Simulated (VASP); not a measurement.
# Y3Mg (P1) in VASP: notebook

Runs on Y3Mg. Level: PBEsol. Tasks: single point.

Program: VASP 6.6.1. These are calculated values, not measurements. Logs are shortened: lines on timing, memory, paths and dates and some standing lists are left out, and cuts for length are marked.

## 1. The cell of the first run

The typed cell holds 4 atoms: a = 5.542 Å, b = 5.542 Å, c = 5.542 Å, α = 60.00°, β = 60.00°, γ = 60.00°.

## 2. Single point, PBEsol

File INCAR:

```
PREC = Accurate
ENCUT = 520
EDIFF = 1E-7
ISMEAR = -1
SIGMA = 0.1
LREAL = F
LASPH = T
NELM = 80
ALGO = Normal
ISIF = 2
LWAVE = F
LCHARG = T
GGA = PS
LELF = T
LVHAR = T
NBANDS = 26
```

File KPOINTS:

```
Automatic mesh
0
Gamma
  4 4 4
```

File POSCAR:

```
Y3Mg
1.0
    0.0000000000      3.9185500000      3.9185500000
    3.9185500000      0.0000000000      3.9185500000
    3.9185500000      3.9185500000      0.0000000000
Y Mg
3 1
Direct
    0.5026800000      0.5027500000      0.4961300000
    0.2504803929      0.2493703929      0.2445696071
    0.7550400000      0.7441300000      0.7513900000
    0.0082800000      0.9955100000      0.0007900000
```

Potentials or basis: VASP PAW PBE potentials, release 64 (Y_sv, Mg).

On the command line:

```
> cat potpaw_PBE.64/Y_sv/POTCAR potpaw_PBE.64/Mg/POTCAR > POTCAR
> mpirun -np 1 vasp_std > vasp.out
```

OUTCAR:

```text
PREC = Accurate
   ENCUT = 520
   EDIFF = 1E-7
   ISMEAR = -1
   LREAL = F
   LASPH = T
   NELM = 80
   ISIF = 2
   GGA = PS

 ion  position               nearest neighbor table
   1  0.503  0.503  0.496-   3 3.37   2 3.38   3 3.38   2 3.38   2 3.39   3 3.39   2 3.43   3 3.43
                             4 3.88   4 3.91   4 3.91   4 3.93   4 3.93   4 3.96
   2  0.250  0.249  0.245-   4 3.35   4 3.38   1 3.38   1 3.38   1 3.39   4 3.42   1 3.43   4 3.43
                             3 3.87   3 3.91   3 3.92   3 3.92   3 3.92   3 3.96
   3  0.755  0.744  0.751-   1 3.37   4 3.38   1 3.38   4 3.39   1 3.39   4 3.40   4 3.41   1 3.43
                             2 3.87   2 3.91   2 3.92   2 3.92   2 3.92   2 3.96
   4  0.008  0.996  0.001-   2 3.35   2 3.38   3 3.38   3 3.39   3 3.40   3 3.41   2 3.42   2 3.43
                             1 3.88   1 3.91   1 3.91   1 3.93   1 3.93   1 3.96

  LATTYP: Found a face centered cubic cell.
 ALAT       =     7.8371000000

  Lattice vectors:

 A1 = (   0.0000000000,   3.9185500000,   3.9185500000)
 A2 = (   3.9185500000,   0.0000000000,   3.9185500000)
 A3 = (   3.9185500000,   3.9185500000,   0.0000000000)

Analysis of symmetry for initial positions (statically):
=====================================================================
 Subroutine PRICEL returns:
 Original cell was already a primitive cell.

 Routine SETGRP: Setting up the symmetry group for a
 face centered cubic supercell.

 Subroutine GETGRP returns: Found  1 space group operations
 (whereof  1 operations were pure point group operations)
 out of a pool of 48 trial point group operations.

The static configuration has the point symmetry C_1 .

Analysis of symmetry for dynamics (positions and initial velocities):
=====================================================================
 Subroutine PRICEL returns:
 Original cell was already a primitive cell.

 Routine SETGRP: Setting up the symmetry group for a
 face centered cubic supercell.

 Subroutine GETGRP returns: Found  1 space group operations
 (whereof  1 operations were pure point group operations)
 out of a pool of 48 trial point group operations.

The dynamic configuration has the point symmetry C_1 .

 Subroutine INISYM returns: Found  1 space group operations
 (whereof  1 operations are pure point group operations),
 and found     1 'primitive' translations

----------------------------------------------------------------------------------------

                                     Primitive cell

  volume of cell :     120.3389

  direct lattice vectors                    reciprocal lattice vectors
     0.000000000  3.918550000  3.918550000    -0.127598219  0.127598219  0.127598219
     3.918550000  0.000000000  3.918550000     0.127598219 -0.127598219  0.127598219
     3.918550000  3.918550000  0.000000000     0.127598219  0.127598219 -0.127598219

  length of vectors
     5.541666555  5.541666555  5.541666555     0.221006598  0.221006598  0.221006598

  position of ions in fractional coordinates (direct lattice)
     0.502680000  0.502750000  0.496130000
     0.250480393  0.249370393  0.244569607
     0.755040000  0.744130000  0.751390000
     0.008280000  0.995510000  0.000790000

  ion indices of the primitive-cell ions
   primitive index   ion index
                 1           1
                 2           2
                 3           3
                 4           4

----------------------------------------------------------------------------------------

 KPOINTS: Automatic mesh

Automatic generation of k-mesh.
 Grid dimensions read from file:
 generate k-points for:    4    4    4

 Generating k-lattice:

  Cartesian coordinates                     Fractional coordinates (reciprocal lattice)
    -0.031899555  0.031899555  0.031899555     0.250000000  0.000000000  0.000000000
     0.031899555 -0.031899555  0.031899555     0.000000000  0.250000000  0.000000000
     0.031899555  0.031899555 -0.031899555     0.000000000  0.000000000  0.250000000

  Length of vectors
     0.055251649  0.055251649  0.055251649

  Shift w.r.t. Gamma in fractional coordinates (k-lattice)
     0.000000000  0.000000000  0.000000000

 Subroutine IBZKPT returns following result:
 ===========================================

 Found     36 irreducible k-points:

 Following reciprocal coordinates:
            Coordinates               Weight
  0.000000  0.000000  0.000000      1.000000
  0.250000  0.000000  0.000000      2.000000
  0.000000  0.250000  0.000000      2.000000
  0.000000  0.000000  0.250000      2.000000
  0.250000  0.250000  0.250000      2.000000
  0.500000  0.000000  0.000000      1.000000
[... 16 lines left out ...]
  0.250000  0.500000  0.500000      2.000000
  0.500000  0.000000  0.250000      2.000000
 [... further k-points ...]
   k-points           NKPTS =     36   k-points in BZ     NKDIM =     36   number of bands    NBANDS=     26
   number of dos      NEDOS =    301   number of ions     NIONS =      4
   total plane-waves  NPLWV =  74088
   dimension x,y,z NGX =    42 NGY =   42 NGZ =   42
   dimension x,y,z NGXF=    84 NGYF=   84 NGZF=   84
   ions per type =               3   1
   NGX,Y,Z   is equivalent  to a cutoff of  12.60, 12.60, 12.60 a.u.
   NGXF,Y,Z  is equivalent  to a cutoff of  25.20, 25.20, 25.20 a.u.
 SYSTEM =  unknown system
   PREC   = accura    normal or accurate (medium, high low for compatibility)
   ISTART =      0    job   : 0-new  1-cont  2-samecut
   ICHARG =      2    charge: 1-file 2-atom 10-const
   ISPIN  =      1    spin polarized calculation?
   LNONCOLLINEAR =      F non collinear calculations
   LSORBIT =      F    spin-orbit coupling
   LASPH  =      T    aspherical Exc in radial PAW
   ENCUT  =  520.0 eV  38.22 Ry    6.18 a.u.  10.30 10.30 10.30*2*pi/ulx,y,z
   NELM   =     80;   NELMIN=  2; NELMDL= -5     # of ELM steps
   EDIFF  = 0.1E-06   stopping-criterion for ELM
   LREAL  =      F    real-space projection
   EDIFFG = 0.1E-05   stopping-criterion for IOM
   NSW    =      0    number of steps for IOM
   IBRION =     -1    ionic relax: 0-MD 1-quasi-New 2-CG
   NFREE  =      0    steps in history (QN), initial steepest desc. (CG)
   ISIF   =      2    stress and relaxation
   ISYM   =      2    0-nonsym 1-usesym 2-fastsym
   POTIM  = 0.5000    time-step for ionic-motion
   TEBEG  =    0.0;   TEEND  =   0.0 temperature during run
   PSTRESS=    0.0 pullay stress
   NELECT =      35.0000    total number of electrons
   NUPDOWN=      -1.0000    fix difference up-down
   EMIN   =  10.00;   EMAX   =-10.00  energy-range for DOS
   EFERMI =   0.00;   METHOD = LEGACY
   ISMEAR =    -1;   SIGMA  =   0.10  broadening in eV -4-tet -1-fermi 0-gaus
   EFERMI_NEDOS =   21; number of points for ismear=-14 and -15
   IALGO  =     38    algorithm
   IMIX   =      4    mixing-type and parameters
     AMIX     =   0.40;   BMIX     =  1.00
     AMIX_MAG =   1.60;   BMIX_MAG =  1.00
  volume/ion in A,a.u.               =      30.08       203.02
  Fermi-wavevector in a.u.,A,eV,Ry     =   1.084665  2.049719 16.007217  1.176497
  Thomas-Fermi vector in A             =   2.220760
   LORBIT       =      0    0 simple, 1 ext, 2 COOP (PROOUT), +10 PAW based schemes
   GGA     = PS    functional components
   LHFCALC =     F    Hartree Fock is set to
   AEXX    =    0.0000 exact exchange contribution
   IVDW    =     0    specifies the selected vdW correction
   LEPSILON=     F    determine dielectric tensor
   LRPA    =     F    only Hartree local field effects (RPA)
 non-spin polarized calculation
  energy-cutoff  :      520.00
  volume of cell :      120.34
 maximum number of plane-waves:      3287
 NGX is ok and might be reduce to    42
   NGX = 21   NGY = 21   NGZ = 21

 number of electron      35.0000000 magnetization

 Free energy of the ion-electron system (eV)
  ---------------------------------------------------
  ext. energy  EPLUGINS =         0.00000000
  ---------------------------------------------------
  free energy    TOTEN  =       -22.04283550 eV

  energy without entropy =      -21.86456584  energy(sigma->0) =      -21.95370067

 E-fermi :   2.9105     XC(G=0):  -9.3781

 val. band max:        2.8520701244   @ k =   0.5000   0.5000   0.5000
 cond. band min:       2.9921527013   @ k =   0.2500   0.0000   0.5000
 fundamental gap:      0.1400825769
 Fermi energy:         2.9104837794

 k-point     1 :       0.0000    0.0000    0.0000
  band No.  band energies     occupation
      1     -39.8829      2.00000
      2     -39.8142      2.00000
      3     -39.7607      2.00000
      4     -20.0081      2.00000
      5     -19.9974      2.00000
      6     -19.9869      2.00000
[... 18 lines left out ...]
     25       6.1427      0.00000
     26       6.8927      0.00000

 k-point     2 :       0.2500    0.0000    0.0000
  band No.  band energies     occupation
      1     -39.8686      2.00000
      2     -39.8173      2.00000
      3     -39.7720      2.00000
      4     -20.0438      2.00000
      5     -20.0358      2.00000
      6     -20.0217      2.00000
[... 18 lines left out ...]
     25       6.7080      0.00000
     26       6.7756      0.00000

 k-point     3 :       0.0000    0.2500    0.0000
  band No.  band energies     occupation
      1     -39.8693      2.00000
      2     -39.8173      2.00000
      3     -39.7713      2.00000
      4     -20.0443      2.00000
      5     -20.0301      2.00000
      6     -20.0236      2.00000
[... 18 lines left out ...]
     25       6.7072      0.00000
     26       6.7548      0.00000

 k-point     4 :       0.0000    0.0000    0.2500
  band No.  band energies     occupation
      1     -39.8684      2.00000
      2     -39.8173      2.00000
      3     -39.7721      2.00000
      4     -20.0423      2.00000
      5     -20.0372      2.00000
      6     -20.0228      2.00000
[... 18 lines left out ...]
     25       6.7125      0.00000
     26       6.7565      0.00000
[... 496 lines left out ...]
      1     -39.8415      2.00000
      2     -39.8229      2.00000
      3     -39.7937      2.00000
      4     -20.1090      2.00000
      5     -20.0839      2.00000
      6     -19.9831      2.00000
[... 18 lines left out ...]
     25       5.8775      0.00000
     26       6.1677      0.00000

 k-point    23 :       0.2500    0.5000    0.5000
  band No.  band energies     occupation
      1     -39.8417      2.00000
      2     -39.8226      2.00000
      3     -39.7937      2.00000
      4     -20.1023      2.00000
      5     -20.0890      2.00000
      6     -19.9858      2.00000
[... 18 lines left out ...]
     25       5.8750      0.00000
     26       6.1731      0.00000

 k-point    24 :       0.5000    0.0000    0.2500
  band No.  band energies     occupation
      1     -39.8401      2.00000
      2     -39.8228      2.00000
      3     -39.7953      2.00000
      4     -20.1000      2.00000
      5     -20.0890      2.00000
      6     -19.9899      2.00000
[... 18 lines left out ...]
     25       5.8745      0.00000
     26       6.1977      0.00000

 [... further k-points ...]
[... 5 lines left out ...]
  --------------------------------------------------------------------------------------
  -------------------------------------------------------------------------------------
  Total       -1.4172641     -1.4114264     -1.4202802      0.0053704     -0.0035606     -0.0396422
  in kB      -18.8692740    -18.7915522    -18.9094306      0.0715011     -0.0474057     -0.5277916
  external PRESSURE =     -18.8567523 kB  Pullay stress =       0.0000000 kB

 VOLUME and BASIS-vectors are now :
 -----------------------------------------------------------------------------
  energy-cutoff  :      520.00
  volume of cell :      120.34
      direct lattice vectors                 reciprocal lattice vectors
     0.000000000  3.918550000  3.918550000    -0.127598219  0.127598219  0.127598219
     3.918550000  0.000000000  3.918550000     0.127598219 -0.127598219  0.127598219
     3.918550000  3.918550000  0.000000000     0.127598219  0.127598219 -0.127598219

 POSITION                                       TOTAL-FORCE (eV/Angst)
 -----------------------------------------------------------------------------------
      3.91416      3.91389      3.93983        -0.054013      0.025809     -0.078987
      1.93553      1.93988      1.95869         0.047806      0.102218      0.058813
      5.86027      5.90302      5.87457         0.024235     -0.042391      0.065709
      3.90405      0.03554      3.93340        -0.018028     -0.085636     -0.045535
 -----------------------------------------------------------------------------------
    total drift:                                0.000018     -0.000021      0.000069

  FREE ENERGIE OF THE ION-ELECTRON SYSTEM (eV)
  ---------------------------------------------------
  free  energy   TOTEN  =       -22.0428355015 eV

  energy  without entropy=      -21.8645658422  energy(sigma->0) =      -21.95370067
```

It took 2.6 min on 1 thread of Intel Xeon Platinum 8488C (Sapphire Rapids), shared host; peak memory 0.33 GiB.

What came out:

* Free energy: -22.0428 eV
* Pressure: -1.9 GPa
* Largest force: 0.127 eV/Å

Forces on the atoms (eV/Å):
```
Y   -0.054  0.026 -0.079
Y    0.048  0.102  0.059
Y    0.024 -0.042  0.066
Mg  -0.018 -0.086 -0.046
```

Stress tensor (GPa, compression positive):
```
-1.89  0.01 -0.05
 0.01 -1.88  0.00
-0.05  0.00 -1.89
```

Levels at points of the mesh, in eV from the Fermi level:
```tsv
k point	band 13	band 14	band 15	band 16	band 17	band 18	band 19	band 20	band 21	band 22
(0.00, 0.00, 0.00)	-5.23	-1.01	-1.00	-0.71	-0.70	-0.69	0.44	0.45	0.47	3.04
(0.50, 0.00, 0.00)	-3.28	-3.02	-0.93	-0.91	-0.11	0.18	0.21	0.43	0.47	0.98
(0.00, 0.50, 0.00)	-3.27	-3.03	-0.93	-0.91	-0.06	0.22	0.25	0.44	0.48	0.95
(0.00, 0.00, 0.50)	-3.28	-3.02	-0.93	-0.91	-0.12	0.18	0.20	0.43	0.46	0.99
(0.50, 0.50, 0.50)	-3.27	-3.04	-0.93	-0.91	-0.06	0.23	0.25	0.44	0.48	0.94
(0.50, 0.50, 0.00)	-2.97	-2.56	-1.62	-1.52	0.25	0.25	0.39	0.45	0.47	1.49
(0.00, 0.50, 0.50)	-2.97	-2.56	-1.62	-1.52	0.25	0.26	0.38	0.45	0.47	1.49
(0.50, 0.00, 0.50)	-2.97	-2.56	-1.62	-1.52	0.25	0.26	0.38	0.45	0.48	1.48
```

Caveat: the PAW data sets were made with another functional, which shifts forces and pressure a little.

[end of part 1 of 2]
